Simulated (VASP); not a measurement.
# Mg3Zn (Pm-3m) in VASP: further runs, part 2 of 3

VASP 6.6.1. Earlier steps stand in the parts before.

## (3) Single point, PBEsol

This run uses another cell than the first one, of 20.03 Å³/atom, 1.051 times its volume.

INCAR

```
ALGO = Normal
EDIFF = 1E-6
ENCUT = 520
GGA = PS
ISIF = 2
ISMEAR = 0
LASPH = T
LCHARG = T
LELF = T
LREAL = F
LVHAR = T
LWAVE = F
NBANDS = 17
NELM = 100
PREC = Accurate
SIGMA = 0.1
```

KPOINTS

```
k-points
0
Gamma
  6 6 6
```

POSCAR

```
Mg3Zn
1.0
    4.3108534537      0.0000000000      0.0000000000
    0.0000000000      4.3108534537      0.0000000000
    0.0000000000      0.0000000000      4.3108534537
Mg Zn
3 1
Direct
    0.5000000000      0.5000000000      0.0000000000
    0.5000000000      0.0000000000      0.5000000000
    0.0000000000      0.5000000000      0.5000000000
    0.0000000000      0.0000000000      0.0000000000
```

Potentials or basis: VASP PAW PBE potentials, release 64 (Mg, Zn).

Command:

```
$ cat potpaw_PBE.64/Mg/POTCAR potpaw_PBE.64/Zn/POTCAR > POTCAR
$ mpirun -np 1 vasp_std > vasp.out
```

OUTCAR:

```text
EDIFF = 1E-6
   ENCUT = 520
   GGA = PS
   ISIF = 2
   ISMEAR = 0
   LASPH = T
   LREAL = F
   NELM = 100
   PREC = Accurate

 ion  position               nearest neighbor table
   1  0.500  0.500  0.000-   2 3.05   3 3.05   4 3.05   2 3.05   3 3.05   2 3.05   4 3.05   2 3.05
                             3 3.05   4 3.05   3 3.05   4 3.05
   2  0.500  0.000  0.500-   1 3.05   3 3.05   4 3.05   1 3.05   4 3.05   1 3.05   3 3.05   1 3.05
                             3 3.05   4 3.05   4 3.05   3 3.05
   3  0.000  0.500  0.500-   1 3.05   2 3.05   4 3.05   1 3.05   4 3.05   2 3.05   4 3.05   4 3.05
                             1 3.05   2 3.05   1 3.05   2 3.05
   4  0.000  0.000  0.000-   1 3.05   2 3.05   3 3.05   2 3.05   3 3.05   1 3.05   3 3.05   3 3.05
                             1 3.05   2 3.05   2 3.05   1 3.05

  LATTYP: Found a simple cubic cell.
 ALAT       =     4.3108534537

  Lattice vectors:

 A1 = (   4.3108534537,   0.0000000000,   0.0000000000)
 A2 = (   0.0000000000,   4.3108534537,   0.0000000000)
 A3 = (   0.0000000000,   0.0000000000,   4.3108534537)

Analysis of symmetry for initial positions (statically):
=====================================================================
 Subroutine PRICEL returns:
 Original cell was already a primitive cell.

 Routine SETGRP: Setting up the symmetry group for a
 simple cubic supercell.

 Subroutine GETGRP returns: Found 48 space group operations
 (whereof 48 operations were pure point group operations)
 out of a pool of 48 trial point group operations.

The static configuration has the point symmetry O_h .

Analysis of symmetry for dynamics (positions and initial velocities):
=====================================================================
 Subroutine PRICEL returns:
 Original cell was already a primitive cell.

 Routine SETGRP: Setting up the symmetry group for a
 simple cubic supercell.

 Subroutine GETGRP returns: Found 48 space group operations
 (whereof 48 operations were pure point group operations)
 out of a pool of 48 trial point group operations.

The dynamic configuration has the point symmetry O_h .

 Subroutine INISYM returns: Found 48 space group operations
 (whereof 48 operations are pure point group operations),
 and found     1 'primitive' translations

----------------------------------------------------------------------------------------

                                     Primitive cell

  volume of cell :      80.1106

  direct lattice vectors                    reciprocal lattice vectors
     4.310853454  0.000000000  0.000000000     0.231972627  0.000000000  0.000000000
     0.000000000  4.310853454  0.000000000     0.000000000  0.231972627  0.000000000
     0.000000000  0.000000000  4.310853454     0.000000000  0.000000000  0.231972627

  length of vectors
     4.310853454  4.310853454  4.310853454     0.231972627  0.231972627  0.231972627

  position of ions in fractional coordinates (direct lattice)
     0.500000000  0.500000000  0.000000000
     0.500000000  0.000000000  0.500000000
     0.000000000  0.500000000  0.500000000
     0.000000000  0.000000000  0.000000000

  ion indices of the primitive-cell ions
   primitive index   ion index
                 1           1
                 2           2
                 3           3
[... 29 lines left out ...]
            Coordinates               Weight
  0.000000  0.000000  0.000000      1.000000
  0.166667  0.000000  0.000000      6.000000
  0.333333  0.000000  0.000000      6.000000
  0.500000  0.000000  0.000000      3.000000
  0.166667  0.166667  0.000000     12.000000
  0.333333  0.166667  0.000000     24.000000
[... 12 lines left out ...]
  0.500000  0.500000  0.333333      6.000000
  0.500000  0.500000  0.500000      1.000000
   k-points           NKPTS =     20   k-points in BZ     NKDIM =     20   number of bands    NBANDS=     17
   number of dos      NEDOS =    301   number of ions     NIONS =      4
   total plane-waves  NPLWV =  32768
   dimension x,y,z NGX =    32 NGY =   32 NGZ =   32
   dimension x,y,z NGXF=    64 NGYF=   64 NGZF=   64
   ions per type =               3   1
   NGX,Y,Z   is equivalent  to a cutoff of  12.34, 12.34, 12.34 a.u.
   NGXF,Y,Z  is equivalent  to a cutoff of  24.68, 24.68, 24.68 a.u.
 SYSTEM =  unknown system
   PREC   = accura    normal or accurate (medium, high low for compatibility)
   ISTART =      0    job   : 0-new  1-cont  2-samecut
   ICHARG =      2    charge: 1-file 2-atom 10-const
   ISPIN  =      1    spin polarized calculation?
   LNONCOLLINEAR =      F non collinear calculations
   LSORBIT =      F    spin-orbit coupling
   LASPH  =      T    aspherical Exc in radial PAW
   ENCUT  =  520.0 eV  38.22 Ry    6.18 a.u.   8.02  8.02  8.02*2*pi/ulx,y,z
   NELM   =    100;   NELMIN=  2; NELMDL= -5     # of ELM steps
   EDIFF  = 0.1E-05   stopping-criterion for ELM
   LREAL  =      F    real-space projection
   EDIFFG = 0.1E-04   stopping-criterion for IOM
   NSW    =      0    number of steps for IOM
   IBRION =     -1    ionic relax: 0-MD 1-quasi-New 2-CG
   NFREE  =      0    steps in history (QN), initial steepest desc. (CG)
   ISIF   =      2    stress and relaxation
   ISYM   =      2    0-nonsym 1-usesym 2-fastsym
   POTIM  = 0.5000    time-step for ionic-motion
   TEBEG  =    0.0;   TEEND  =   0.0 temperature during run
   PSTRESS=    0.0 pullay stress
   NELECT =      18.0000    total number of electrons
   NUPDOWN=      -1.0000    fix difference up-down
   EMIN   =  10.00;   EMAX   =-10.00  energy-range for DOS
   EFERMI =   0.00;   METHOD = LEGACY
   ISMEAR =     0;   SIGMA  =   0.10  broadening in eV -4-tet -1-fermi 0-gaus
   EFERMI_NEDOS =   21; number of points for ismear=-14 and -15
   IALGO  =     38    algorithm
   IMIX   =      4    mixing-type and parameters
     AMIX     =   0.40;   BMIX     =  1.00
     AMIX_MAG =   1.60;   BMIX_MAG =  1.00
  volume/ion in A,a.u.               =      20.03       135.15
  Fermi-wavevector in a.u.,A,eV,Ry     =   0.995258  1.880765 13.477098  0.990539
  Thomas-Fermi vector in A             =   2.127266
   LORBIT       =      0    0 simple, 1 ext, 2 COOP (PROOUT), +10 PAW based schemes
   GGA     = PS    functional components
   LHFCALC =     F    Hartree Fock is set to
   AEXX    =    0.0000 exact exchange contribution
   IVDW    =     0    specifies the selected vdW correction
   LEPSILON=     F    determine dielectric tensor
   LRPA    =     F    only Hartree local field effects (RPA)
 non-spin polarized calculation
 Gauss-broadening in eV      SIGMA  =   0.10
  energy-cutoff  :      520.00
  volume of cell :       80.11
 maximum number of plane-waves:      2178
   NGX = 17   NGY = 17   NGZ = 17

 number of electron      18.0000023 magnetization

 Free energy of the ion-electron system (eV)
  ---------------------------------------------------
  ext. energy  EPLUGINS =         0.00000000
  ---------------------------------------------------
  free energy    TOTEN  =        -6.78152885 eV

  energy without entropy =       -6.76875752  energy(sigma->0) =       -6.77514319

 E-fermi :   2.7168     XC(G=0):  -9.3045

 val. band max:        2.6557979106   @ k =   0.3333   0.3333   0.1667
 cond. band min:       2.7260951174   @ k =   0.1667   0.0000   0.0000
 fundamental gap:      0.0702972068
 Fermi energy:         2.7167535787

 k-point     1 :       0.0000    0.0000    0.0000
  band No.  band energies     occupation
      1      -4.9922      2.00000
      2      -4.3146      2.00000
      3      -4.3146      2.00000
      4      -4.2526      2.00000
      5      -4.2526      2.00000
      6      -4.2526      2.00000
[... 377 lines left out ...]
      4      -4.2033      2.00000
      5      -4.2033      2.00000
      6      -0.2704      2.00000
[... 9 lines left out ...]
     16      15.0617      0.00000
     17      15.2526      0.00000

------------------------ aborting loop because EDIFF is reached ----------------------------------------

  FORCE on cell =-STRESS in cart. coord.  units (eV):
  Direction    XX          YY          ZZ          XY          YZ          ZX
  --------------------------------------------------------------------------------------
  -------------------------------------------------------------------------------------
  Total       -0.2848436     -0.2848436     -0.2848436      0.0000000      0.0000000     -0.0000000
  in kB       -5.6967515     -5.6967515     -5.6967515      0.0000000      0.0000000     -0.0000000
  external PRESSURE =      -5.6967515 kB  Pullay stress =       0.0000000 kB

 VOLUME and BASIS-vectors are now :
 -----------------------------------------------------------------------------
  energy-cutoff  :      520.00
  volume of cell :       80.11
      direct lattice vectors                 reciprocal lattice vectors
     4.310853454  0.000000000  0.000000000     0.231972627  0.000000000  0.000000000
     0.000000000  4.310853454  0.000000000     0.000000000  0.231972627  0.000000000
     0.000000000  0.000000000  4.310853454     0.000000000  0.000000000  0.231972627

 POSITION                                       TOTAL-FORCE (eV/Angst)
 -----------------------------------------------------------------------------------
      2.15543      2.15543      0.00000         0.000000      0.000000      0.000000
      2.15543      0.00000      2.15543         0.000000      0.000000      0.000000
      0.00000      2.15543      2.15543         0.000000      0.000000      0.000000
      0.00000      0.00000      0.00000         0.000000      0.000000      0.000000
 -----------------------------------------------------------------------------------
    total drift:                               -0.000000      0.000000      0.000000

  FREE ENERGIE OF THE ION-ELECTRON SYSTEM (eV)
  ---------------------------------------------------
  free  energy   TOTEN  =        -6.7815288524 eV

  energy  without entropy=       -6.7687575196  energy(sigma->0) =       -6.77514319
```

stdout:

```text
POSCAR found type information on POSCAR MgZn
 POSCAR found :  2 types and       4 ions
 scaLAPACK will be used
 -----------------------------------------------------------------------------
|                                                                             |
|                                                                             |
|     You enforced a specific xc type in the INCAR file but a different       |
|     I HOPE YOU KNOW WHAT YOU ARE DOING!                                     |
|                                                                             |
 -----------------------------------------------------------------------------

 LDA part: xc-table for (Slater+PW92), standard interpolation
 POSCAR, INCAR and KPOINTS ok, starting setup
 FFT: planning ... GRIDC
 FFT: planning ... GRID_SOFT
 FFT: planning ... GRID
 WAVECAR not read
 entering main loop
```

Wall time 8.1 s (1 thread of Intel Xeon 6975P-C (Granite Rapids), shared host); peak memory 0.18 GiB.

What came out:

* Free energy: -6.7815 eV
* Pressure: -0.6 GPa
* Band gap on the k mesh: none (metal or under the smearing width)

Levels at points of the mesh, in eV from the Fermi level:
| k point | band 6 | band 7 | band 8 | band 9 | band 10 | band 11 | band 12 | band 13 |
| --- | --- | --- | --- | --- | --- | --- | --- | --- |
| (0.00, 0.00, 0.00) | -6.97 | -0.21 | -0.21 | -0.21 | -0.15 | 1.81 | 1.81 | 7.24 |
| (0.50, 0.00, 0.00) | -5.89 | -5.36 | 1.43 | 1.43 | 1.96 | 2.11 | 2.11 | 2.92 |
| (0.50, 0.50, 0.00) | -4.39 | -3.41 | -3.41 | -3.15 | 2.95 | 3.50 | 4.20 | 4.20 |
| (0.50, 0.50, 0.50) | -2.99 | -1.83 | -1.83 | -1.83 | -1.83 | -0.65 | -0.65 | -0.65 |

Caveat: the PAW data sets were made with another functional, which shifts forces and pressure a little.

[end of part 2 of 3]
